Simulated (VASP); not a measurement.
Shape and ions are relaxed at each volume.

Consider the following.

Space group P4₂/mnm (No. 136); a = b = 4.2033 Å, c = 2.6864 Å, α = β = γ = 90.00°

| atom | site | symmetry | x | y | z |
|---|---|---|---|---|---|
| Si | 2a | m.mm | 0.0000 | 0.0000 | 0.0000 |
| O | 4f | m.2m | 0.3060 | 0.3060 | 0.0000 |

Computed with PBE GGA with D4 dispersion, VASP's PBE PAW potentials (set 64) (plane waves; VASP). Settings: 520 eV cut-off, 5×5×8 Γ-centred mesh, Gaussian smearing of 0.050 eV, potentials Si O.

Problem. Give the energy at these volumes per atom, relative to the lowest: 7.43, 7.67, 7.90, 8.14, 8.38 Å³.

Solution. 29.1, 7.0, 0.0, 5.4, 21.0 meV/atom. A third-order Birch-Murnaghan fit gives B0 = 278 GPa and B0′ = 5.5.

Measured: bulk modulus 310 GPa at 300 K (computed value off by -10.4 %), as given by arXiv:1001.2066. The calculation is for a static lattice, while the measured bulk modulus holds thermal and zero-point effects, which soften the crystal and so do not explain the shortfall; against a static-lattice value it would be somewhat larger.

The compound is SiO2 in the rutile structure, stishovite, a high-pressure form. It was relaxed first.
